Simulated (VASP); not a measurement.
# TbO2: the band gap up a ladder of functionals, part 5 of 8

Aim: the band gap of TbO2 at many levels of theory on one cell, with the cost of each. LASPH is on for some levels and off for others; the table marks which. The start is a cell from a database of measured crystal structures.

VASP 6.6.1, plane waves and PAW; the level of theory is named at each step.

So far, least gap on mesh and path (eV): step 5 (bands, level LDA) 0.143; step 6 (bands, level PBEsol) 0.223.

### 7. Bands with r2SCAN

This step: r2SCAN, spin-polarised from a ferromagnetic start (one magnetic atom a cell); plane waves and PAW (Tb, O) (VASP 6.6.1).

r2SCAN adds the kinetic-energy density, costs more than a GGA and is run with LASPH.

File INCAR:

```
SYSTEM = TbO2
PREC = Accurate
ENCUT = 520
EDIFF = 1E-06
NELM = 150
ISMEAR = 0
SIGMA = 0.02
LREAL = .FALSE.
ALGO = Normal
METAGGA = R2SCAN
LASPH = .TRUE.
NBANDS = 34
ISPIN = 2
MAGMOM = 6 0 0
LMAXMIX = 6
AMIX = 0.2
BMIX = 1E-04
AMIX_MAG = 0.8
BMIX_MAG = 1E-04
LORBIT = 11
LWAVE = .FALSE.
LCHARG = .FALSE.
KPAR = 8
```

File POSCAR:

```
TbO2
1.0
    0.0000000000      2.6100000000      2.6100000000
    2.6100000000      0.0000000000      2.6100000000
    2.6100000000      2.6100000000      0.0000000000
Tb O
1 2
Direct
    0.0000000000      0.0000000000      0.0000000000
    0.2500000000      0.2500000000      0.2500000000
    0.7500000000      0.7500000000      0.7500000000
```

File KPOINTS:

```
Automatic mesh
0
Gamma
5 5 5
0 0 0
```

File KPOINTS_OPT:

```
Line mode
16
Line-mode
Reciprocal
  0.00000000   0.00000000   0.00000000 GAMMA
  0.50000000   0.00000000   0.50000000 X

  0.50000000   0.00000000   0.50000000 X
  0.50000000   0.25000000   0.75000000 W

  0.50000000   0.25000000   0.75000000 W
  0.37500000   0.37500000   0.75000000 K

  0.37500000   0.37500000   0.75000000 K
  0.00000000   0.00000000   0.00000000 GAMMA

  0.00000000   0.00000000   0.00000000 GAMMA
  0.50000000   0.50000000   0.50000000 L

  0.50000000   0.50000000   0.50000000 L
  0.62500000   0.25000000   0.62500000 U

  0.62500000   0.25000000   0.62500000 U
  0.50000000   0.25000000   0.75000000 W

  0.50000000   0.25000000   0.75000000 W
  0.50000000   0.50000000   0.50000000 L

  0.50000000   0.50000000   0.50000000 L
  0.37500000   0.37500000   0.75000000 K

  0.62500000   0.25000000   0.62500000 U
  0.50000000   0.00000000   0.50000000 X
```

The projector-augmented-wave data sets are Tb and O (PBE family, release 64).

Run with:

```sh
$ mpirun -np 8 vasp_std
```

Numbers of over 12 decimals in the logs are rounded to 6 here.

The program printed:

```text
[banner, memory and clock lines left out]
running    8 mpi-ranks, on    1 nodes
[...]
[... a notice as in an earlier step ...]

 [... a notice as in an earlier step ...]

 LDA part: xc-table for (None), standard interpolation
 POSCAR, INCAR and KPOINTS ok, starting setup
[...]
entering main loop
       N       E                     dE             d eps       ncg     rms          rms(c)
DAV:   1     0.180480630759E+03    0.18048E+03   -0.11733E+04  2054   0.462E+03
DAV:   2    -0.506611431258E+02   -0.23114E+03   -0.18978E+03  1936   0.489E+02
DAV:   3    -0.750810058676E+02   -0.24420E+02   -0.23735E+02  1660   0.119E+02
DAV:   4    -0.783274959448E+02   -0.32465E+01   -0.32080E+01  2642   0.242E+01
[...]
DAV:  54    -0.610511360528E+02    0.19837E-05   -0.13375E-06  1418   0.211E-02    0.286E-01
DAV:  55    -0.610511346198E+02    0.14329E-05   -0.24650E-06  1446   0.157E-02    0.791E-02
DAV:  56    -0.610511336708E+02    0.94909E-06   -0.59996E-07   930   0.120E-02
   1 F= -.61051134E+02 E0= -.61051134E+02  d E =-.540420E-30  mag=     7.0000
 Start KPOINTS_OPT (optional k-point list driver)
k-point batch [1-10\160]
       N       E                     dE             ncg
DAV:   1    -0.345225443217E+03   -0.35636E+04     2030
DAV:   2    -0.247787411871E+04   -0.21326E+04     1856
DAV:   3    -0.272179447538E+04   -0.24392E+03     1534
DAV:   4    -0.274694459048E+04   -0.25150E+02     2528
[...]
DAV:   8    -0.274885297683E+04   -0.17706E-03     2232
DAV:   9    -0.274885298553E+04   -0.86972E-05     1994
DAV:  10    -0.274885298576E+04   -0.22969E-06     1264
[...]
k-point batch [151-160\160]
       N       E                     dE             ncg
DAV:   1    -0.433340376006E+03   -0.12643E+05     2046
DAV:   2    -0.243370463999E+04   -0.20004E+04     1786
DAV:   3    -0.268720408294E+04   -0.25350E+03     1528
DAV:   4    -0.271600346054E+04   -0.28799E+02     2392
[...]
DAV:   8    -0.271848696054E+04   -0.32047E-03     2344
DAV:   9    -0.271848697987E+04   -0.19333E-04     2136
DAV:  10    -0.271848698044E+04   -0.57255E-06     1432
```

Elapsed: 3.2 min, on 8 MPI ranks of Intel Xeon Platinum 8488C (Sapphire Rapids), shared host; peak memory 2 GiB; 25 min of CPU time.

OUTCAR, selected parts (step 7):

```text
  Total        1.4590104      1.4590104      1.4590104     -0.0000000      0.0000000      0.0000000
  in kB       65.7381465     65.7381465     65.7381465     -0.0000000      0.0000000      0.0000000
  external PRESSURE =      65.7381465 kB  Pullay stress =       0.0000000 kB

 POSITION                                       TOTAL-FORCE (eV/Angst)
 -----------------------------------------------------------------------------------
      0.00000      0.00000      0.00000         0.000000     -0.000000     -0.000000
      1.30500      1.30500      1.30500        -0.000000      0.000000     -0.000000
      3.91500      3.91500      3.91500         0.000000     -0.000000      0.000000
 -----------------------------------------------------------------------------------
    total drift:                               -0.000000     -0.000000      0.000000

  FREE ENERGIE OF THE ION-ELECTRON SYSTEM (eV)
  ---------------------------------------------------
  free  energy   TOTEN  =       -61.0511336708 eV

  energy  without entropy=      -61.0511336708  energy(sigma->0) =      -61.05113367

 magnetization (x)
# of ion       s       p       d       f       tot
--------------------------------------------------
    1       -0.014  -0.087   0.021   6.339   6.259
    2        0.006   0.248   0.000   0.000   0.254
    3        0.006   0.248   0.000   0.000   0.254
--------------------------------------------------
tot         -0.002   0.408   0.021   6.339   6.767

[... 2 parts as in an earlier step ...]

[... 1 further part left out ...]
[key lines of the parts left out:]
E-fermi :   2.5459
```

At this level the cell is under a pressure of 6.6 GPa, so at these settings it is away from equilibrium.

Spin up. Electronic bands along the path, in eV, zero at the valence-band top; v1 is the highest filled band, c1 the lowest empty one:

```
          point     v4     v3     v2     v1    c1    c2    c3
              Γ  -4.79  -0.44  -0.44  -0.44  5.73  5.73  6.99
0.53 of the way  -3.45  -2.37  -0.54  -0.54  6.09  6.61  9.52
              X  -2.49  -1.38  -1.38   0.00  5.40  7.52  8.22
0.53 of the way  -2.33  -1.59  -1.30  -0.10  5.74  7.35  8.37
              W  -1.98  -1.98  -1.24  -0.19  6.10  7.11  8.77
0.53 of the way  -2.25  -1.93  -1.13  -0.24  5.91  7.21  8.58
              K  -2.46  -1.96  -1.07  -0.28  5.77  7.29  8.55
0.47 of the way  -2.42  -2.30  -1.78  -0.44  6.09  6.69  8.66
              Γ  -4.79  -0.44  -0.44  -0.44  5.73  5.73  6.99
0.47 of the way  -3.42  -1.39  -0.97  -0.97  6.27  6.27  8.13
              L  -2.37  -1.99  -1.28  -1.28  6.43  6.43  8.74
0.47 of the way  -2.99  -1.53  -1.33  -0.97  6.09  6.76  8.73
              U  -2.46  -1.96  -1.07  -0.28  5.77  7.29  8.55
0.47 of the way  -2.25  -1.93  -1.13  -0.24  5.91  7.21  8.58
              W  -1.98  -1.98  -1.24  -0.19  6.10  7.11  8.77
0.53 of the way  -2.97  -1.60  -1.15  -0.96  6.08  6.80  8.73
              L  -2.37  -1.99  -1.28  -1.28  6.43  6.43  8.74
0.53 of the way  -3.08  -1.60  -1.19  -0.93  6.03  6.84  8.73
              K  -2.46  -1.96  -1.07  -0.28  5.77  7.29  8.55
      jump to U  -2.46  -1.96  -1.07  -0.28  5.77  7.29  8.55
0.53 of the way  -2.49  -1.51  -1.30  -0.05  5.53  7.46  8.28
              X  -2.49  -1.38  -1.38   0.00  5.40  7.52  8.22
```

Of the projections kept (Tb, O), the largest for each band there; the rest of the weight can lie on other orbitals:

```
point      v4      v3      v2      v1       c1       c2       c3
    Γ  O 0.79  O 0.92  O 0.92  O 0.92  Tb 1.00  Tb 1.00   O 0.57
    X  O 0.83  O 0.88  O 0.88  O 0.93  Tb 0.70  Tb 1.00  Tb 0.85
    W  O 0.86  O 0.86  O 0.87  O 0.93  Tb 0.63  Tb 0.95  Tb 0.86
    K  O 0.83  O 0.85  O 0.90  O 0.92  Tb 0.71  Tb 0.93  Tb 0.84
    Γ  O 0.79  O 0.92  O 0.92  O 0.92  Tb 1.00  Tb 1.00   O 0.57
    L  O 0.91  O 0.84  O 0.88  O 0.88  Tb 0.95  Tb 0.95  Tb 0.88
```

The gap is 0.66 eV, between states of opposite spin. Against LDA that is +0.51 eV; this run took 4.3 times the core time.

### 8. Bands with TB-mBJ

This step: TB-mBJ, spin-polarised from a ferromagnetic start (one magnetic atom a cell); plane waves and PAW (Tb, O) (VASP 6.6.1).

TB-mBJ is a local potential fitted to gaps: it costs far less than a hybrid but gives no energy.

Changes to INCAR since step 7:

```diff
@@ -9,3 +9,3 @@
 ALGO = Normal
-METAGGA = R2SCAN
+METAGGA = MBJ
 LASPH = .TRUE.
```

POSCAR is that of step 7.

KPOINTS is that of step 7.

KPOINTS_OPT is that of step 7.

Run with:

```sh
$ mpirun -np 8 vasp_std
```

The program printed:

```text
[... set-up lines as in an earlier step ...]
 entering main loop
       N       E                     dE             d eps       ncg     rms          rms(c)
DAV:   1     0.821395400953E+03    0.82140E+03   -0.11333E+04  2060   0.450E+03
DAV:   2     0.606189380154E+03   -0.21521E+03   -0.17731E+03  1898   0.467E+02
DAV:   3     0.582305046453E+03   -0.23884E+02   -0.23132E+02  1586   0.110E+02
DAV:   4     0.579636423400E+03   -0.26686E+01   -0.26445E+01  2546   0.252E+01
[...]
DAV:   8     0.578323892768E+03   -0.17382E+01   -0.14386E+01  2062   0.381E+01    0.561E+01
DAV:   9     0.563635395495E+03   -0.14688E+02   -0.95097E+00  2160   0.801E+01    0.124E+02
DAV:  10     0.566784547175E+03    0.31492E+01   -0.21705E+00  2308   0.138E+01    0.147E+02
[... 130 further cycles ...]
DAV: 141     0.594848824656E+03    0.66882E-01   -0.36097E+00  1798   0.425E+01    0.443E+01
DAV: 142     0.594384197378E+03   -0.46463E+00   -0.11431E+00  1780   0.163E+01    0.648E+01
DAV: 143     0.594173299722E+03   -0.21090E+00   -0.74112E-01  1718   0.854E+00    0.482E+01
DAV: 144     0.594389701674E+03    0.21640E+00   -0.15262E+00  1724   0.240E+01    0.672E+01
[...]
DAV: 148     0.591056848983E+03   -0.32418E+01   -0.63821E+00  1738   0.599E+01    0.254E+01
DAV: 149     0.591297405373E+03    0.24056E+00   -0.19694E+00  1668   0.144E+01    0.229E+01
DAV: 150     0.591007740150E+03   -0.28967E+00   -0.62680E-01  1826   0.155E+01
 [... a notice as in an earlier step ...]

   1 F= 0.59100774E+03 E0= 0.59100774E+03  d E =-.887853E-93  mag=     7.0037
 Start KPOINTS_OPT (optional k-point list driver)
k-point batch [1-10\160]
       N       E                     dE             ncg
DAV:   1     0.708691184046E+03   -0.25096E+04     2070
DAV:   2    -0.147714958310E+04   -0.21858E+04     1890
DAV:   3    -0.176450612387E+04   -0.28736E+03     1640
DAV:   4    -0.179606336924E+04   -0.31557E+02     2476
[...]
DAV:   9    -0.180091317220E+04   -0.21442E-03     2126
DAV:  10    -0.180091318228E+04   -0.10075E-04     1684
DAV:  11    -0.180091318298E+04   -0.69916E-06     1446
[...]
k-point batch [151-160\160]
       N       E                     dE             ncg
DAV:   1     0.624908198708E+03   -0.11585E+05     2090
DAV:   2    -0.142039896181E+04   -0.20453E+04     1856
DAV:   3    -0.172043900594E+04   -0.30004E+03     1564
DAV:   4    -0.175584646357E+04   -0.35407E+02     2376
[...]
DAV:   9    -0.176092506451E+04   -0.14978E-03     2168
DAV:  10    -0.176092507438E+04   -0.98700E-05     1816
DAV:  11    -0.176092507487E+04   -0.49980E-06     1360
```

Run time: 2.7 min. Hardware: 8 MPI ranks; peak memory 1.9 GiB.

OUTCAR, selected parts (step 8):

```text
 spin component 1
 k-point     1 :       0.0000    0.0000    0.0000
  band No.  band energies     occupation
    ...
     15       1.8021      1.00000
     16       2.2356      1.00000
     17       2.7068      1.00000
     18       2.7111      1.00000
     19       2.7111      1.00000
     20      10.6984      0.00000
     21      10.6984      0.00000
     22      14.2184      0.00000
     23      15.8911      0.00000
     24      15.8911      0.00000
    ...

 k-point     2 :       0.2000    0.0000    0.0000
  band No.  band energies     occupation
    ...
     15       1.8098      1.00000
     16       2.2956      1.00000
     17       2.3954      1.00000
     18       2.5335      1.00000
     19       2.5342      1.00000
     20      11.1660      0.00000
     21      11.1744      0.00000
     22      14.6668      0.00000
     23      15.4831      0.00000
     24      15.4853      0.00000
    ...

  Total     -186.4745785   -186.4745785   -186.4745785      0.0000000      0.0000000      0.0000000
  in kB    -8401.9230348  -8401.9230348  -8401.9230348      0.0000000      0.0000000      0.0000000
  external PRESSURE =   -8401.9230348 kB  Pullay stress =       0.0000000 kB

 POSITION                                       TOTAL-FORCE (eV/Angst)
 -----------------------------------------------------------------------------------
      0.00000      0.00000      0.00000        -0.000000      0.000000      0.000000
      1.30500      1.30500      1.30500        -0.000000     -0.000000      0.000000
      3.91500      3.91500      3.91500         0.000000      0.000000     -0.000000
 -----------------------------------------------------------------------------------
    total drift:                                0.000000      0.000000      0.000000

  FREE ENERGIE OF THE ION-ELECTRON SYSTEM (eV)
  ---------------------------------------------------
  free  energy   TOTEN  =       591.0077401501 eV

  energy  without entropy=      591.0077401501  energy(sigma->0) =      591.00774015

 magnetization (x)
# of ion       s       p       d       f       tot
--------------------------------------------------
    1       -0.019  -0.176  -0.052   6.701   6.453
    2       -0.003   0.179   0.000   0.000   0.175
    3       -0.003   0.179   0.000   0.000   0.175
--------------------------------------------------
tot         -0.026   0.181  -0.052   6.701   6.804

[... 8 parts as in an earlier step ...]

[... 16 further parts left out ...]
[key lines of the parts left out:]
E-fermi :   4.1117
```

EDIFF was not reached within NELM cycles, so the run counts as unconverged.

### 9. Bands with AM05

This step: AM05, spin-polarised from a ferromagnetic start (one magnetic atom a cell); plane waves and PAW (Tb, O) (VASP 6.6.1).

AM05 is built from the electron gas and the surface model, and does well on lattice constants.

Changes to INCAR since step 8:

```diff
@@ -9,4 +9,3 @@
 ALGO = Normal
-METAGGA = MBJ
-LASPH = .TRUE.
+GGA = AM
 NBANDS = 34
```

POSCAR is that of step 8.

KPOINTS is that of step 8.

KPOINTS_OPT is that of step 8.

Run with:

```sh
$ mpirun -np 8 vasp_std
```

The program printed:

```text
[... set-up lines as in an earlier step ...]
 entering main loop
       N       E                     dE             d eps       ncg     rms          rms(c)
DAV:   1     0.210500581310E+03    0.21050E+03   -0.11441E+04  2046   0.463E+03
DAV:   2    -0.782630517849E+01   -0.21833E+03   -0.17760E+03  1898   0.480E+02
DAV:   3    -0.322067426871E+02   -0.24380E+02   -0.23624E+02  1620   0.113E+02
DAV:   4    -0.351639399033E+02   -0.29572E+01   -0.29318E+01  2576   0.247E+01
[...]
DAV:  76    -0.289830012329E+02   -0.99107E-05   -0.16486E-05  1978   0.116E-01    0.542E-02
DAV:  77    -0.289829955737E+02    0.56592E-05   -0.77680E-06  1536   0.131E-01    0.176E-02
DAV:  78    -0.289829957559E+02   -0.18221E-06   -0.73902E-07   870   0.231E-02
   1 F= -.28982996E+02 E0= -.28982996E+02  d E =-.184272E-22  mag=     7.0000
 Start KPOINTS_OPT (optional k-point list driver)
k-point batch [1-10\160]
       N       E                     dE             ncg
DAV:   1    -0.181889049009E+03   -0.34002E+04     2050
DAV:   2    -0.220205824081E+04   -0.20202E+04     1874
DAV:   3    -0.243289218557E+04   -0.23083E+03     1538
DAV:   4    -0.245988041696E+04   -0.26988E+02     2570
[...]
DAV:   8    -0.246173985774E+04   -0.19439E-03     2250
DAV:   9    -0.246173986742E+04   -0.96798E-05     1982
DAV:  10    -0.246173986768E+04   -0.25292E-06     1206
[...]
k-point batch [151-160\160]
       N       E                     dE             ncg
DAV:   1    -0.262565367077E+03   -0.12473E+05     2050
DAV:   2    -0.215017284614E+04   -0.18876E+04     1752
DAV:   3    -0.239138535105E+04   -0.24121E+03     1486
DAV:   4    -0.242059698743E+04   -0.29212E+02     2496
[...]
DAV:   8    -0.242295312858E+04   -0.35878E-03     2406
DAV:   9    -0.242295314353E+04   -0.14951E-04     2038
DAV:  10    -0.242295314450E+04   -0.96684E-06     1390
```

Wall time 64 s (8 MPI ranks); peak memory 2 GiB.

OUTCAR, selected parts (step 9):

```text
  Total        1.2634687      1.2634687      1.2634687     -0.0000000      0.0000000     -0.0000000
  in kB       56.9276900     56.9276900     56.9276900     -0.0000000      0.0000000     -0.0000000
  external PRESSURE =      56.9276900 kB  Pullay stress =       0.0000000 kB

 POSITION                                       TOTAL-FORCE (eV/Angst)
 -----------------------------------------------------------------------------------
      0.00000      0.00000      0.00000         0.000000      0.000000      0.000000
      1.30500      1.30500      1.30500         0.000000     -0.000000     -0.000000
      3.91500      3.91500      3.91500        -0.000000      0.000000      0.000000
 -----------------------------------------------------------------------------------
    total drift:                               -0.000000     -0.000000      0.000000

  FREE ENERGIE OF THE ION-ELECTRON SYSTEM (eV)
  ---------------------------------------------------
  free  energy   TOTEN  =       -28.9829957559 eV

  energy  without entropy=      -28.9829957559  energy(sigma->0) =      -28.98299576

 magnetization (x)
# of ion       s       p       d       f       tot
--------------------------------------------------
    1       -0.002  -0.037   0.020   6.195   6.176
    2        0.007   0.302   0.000   0.000   0.308
    3        0.007   0.302   0.000   0.000   0.308
--------------------------------------------------
tot          0.011   0.566   0.020   6.195   6.793

[... 2 parts as in an earlier step ...]

[... 1 further part left out ...]
[key lines of the parts left out:]
E-fermi :   2.7531
```

At this level the cell is under a pressure of 5.7 GPa, so at these settings it is away from equilibrium.

Spin up. Electronic bands along the path, in eV, zero at the valence-band top; v1 is the highest filled band, c1 the lowest empty one:

```
          point     v4     v3     v2     v1    c1    c2    c3
              Γ  -4.28  -0.42  -0.42  -0.42  5.39  5.39  6.51
0.53 of the way  -3.29  -2.26  -0.54  -0.54  5.75  6.32  9.00
              X  -2.34  -1.42  -1.42   0.00  5.05  7.30  7.85
0.53 of the way  -2.21  -1.60  -1.35  -0.09  5.40  7.11  8.00
              W  -1.93  -1.93  -1.28  -0.17  5.77  6.84  8.41
0.53 of the way  -2.16  -1.93  -1.16  -0.23  5.58  6.95  8.22
              K  -2.34  -1.97  -1.09  -0.26  5.43  7.03  8.18
0.47 of the way  -2.28  -2.23  -1.73  -0.45  5.79  6.38  8.26
              Γ  -4.28  -0.42  -0.42  -0.42  5.39  5.39  6.51
0.47 of the way  -3.19  -1.37  -0.94  -0.94  5.95  5.95  7.69
              L  -2.40  -1.84  -1.21  -1.21  6.14  6.14  8.43
0.47 of the way  -2.92  -1.47  -1.25  -0.98  5.78  6.48  8.41
              U  -2.34  -1.97  -1.09  -0.26  5.43  7.03  8.18
0.47 of the way  -2.16  -1.93  -1.16  -0.23  5.58  6.95  8.22
              W  -1.93  -1.93  -1.28  -0.17  5.77  6.84  8.41
0.53 of the way  -2.92  -1.53  -1.08  -0.97  5.77  6.52  8.41
              L  -2.40  -1.84  -1.21  -1.21  6.14  6.14  8.43
0.53 of the way  -2.99  -1.55  -1.12  -0.94  5.72  6.56  8.41
              K  -2.34  -1.97  -1.09  -0.26  5.43  7.03  8.18
      jump to U  -2.34  -1.97  -1.09  -0.26  5.43  7.03  8.18
0.53 of the way  -2.35  -1.55  -1.33  -0.05  5.19  7.23  7.91
              X  -2.34  -1.42  -1.42   0.00  5.05  7.30  7.85
```

Of the projections kept (Tb, O), the largest for each band there; the rest of the weight can lie on other orbitals:

```
point       v4      v3      v2      v1       c1       c2       c3
    Γ  Tb 0.99  O 0.89  O 0.89  O 0.89  Tb 1.00  Tb 1.00   O 0.60
    X   O 0.76  O 0.88  O 0.88  O 0.90  Tb 0.68  Tb 1.00  Tb 0.84
    W   O 0.83  O 0.83  O 0.87  O 0.90  Tb 0.61  Tb 0.94  Tb 0.85
    K   O 0.76  O 0.83  O 0.89  O 0.89  Tb 0.69  Tb 0.92  Tb 0.82
    Γ  Tb 0.99  O 0.89  O 0.89  O 0.89  Tb 1.00  Tb 1.00   O 0.60
    L   O 0.92  O 0.76  O 0.84  O 0.84  Tb 0.94  Tb 0.94  Tb 0.87
```

The gap is 0.25 eV, between states of opposite spin. Against LDA that is +0.10 eV; this run took 1.4 times the core time.

[end of part 5 of 8]

[Lines on the potential files, build, host, timing and source positions are cut from VASP's logs without a mark.]

[Logs are printed without paths, hosts, clocks, repeated set-up lines and the standing remarks that a program may print on its own settings, such as how far it seeks lower states.]

[Hosts, paths, dates, database ids (printed as entryN), source tags and the programs' standing remarks are cut or masked in the printed files.]

[A measured line is paired with the nearest computed mode of its activity, which favours agreement.]

[In band tables of VASP the shares of atoms and orbitals are scaled to a sum of 1 inside the atoms' spheres.]
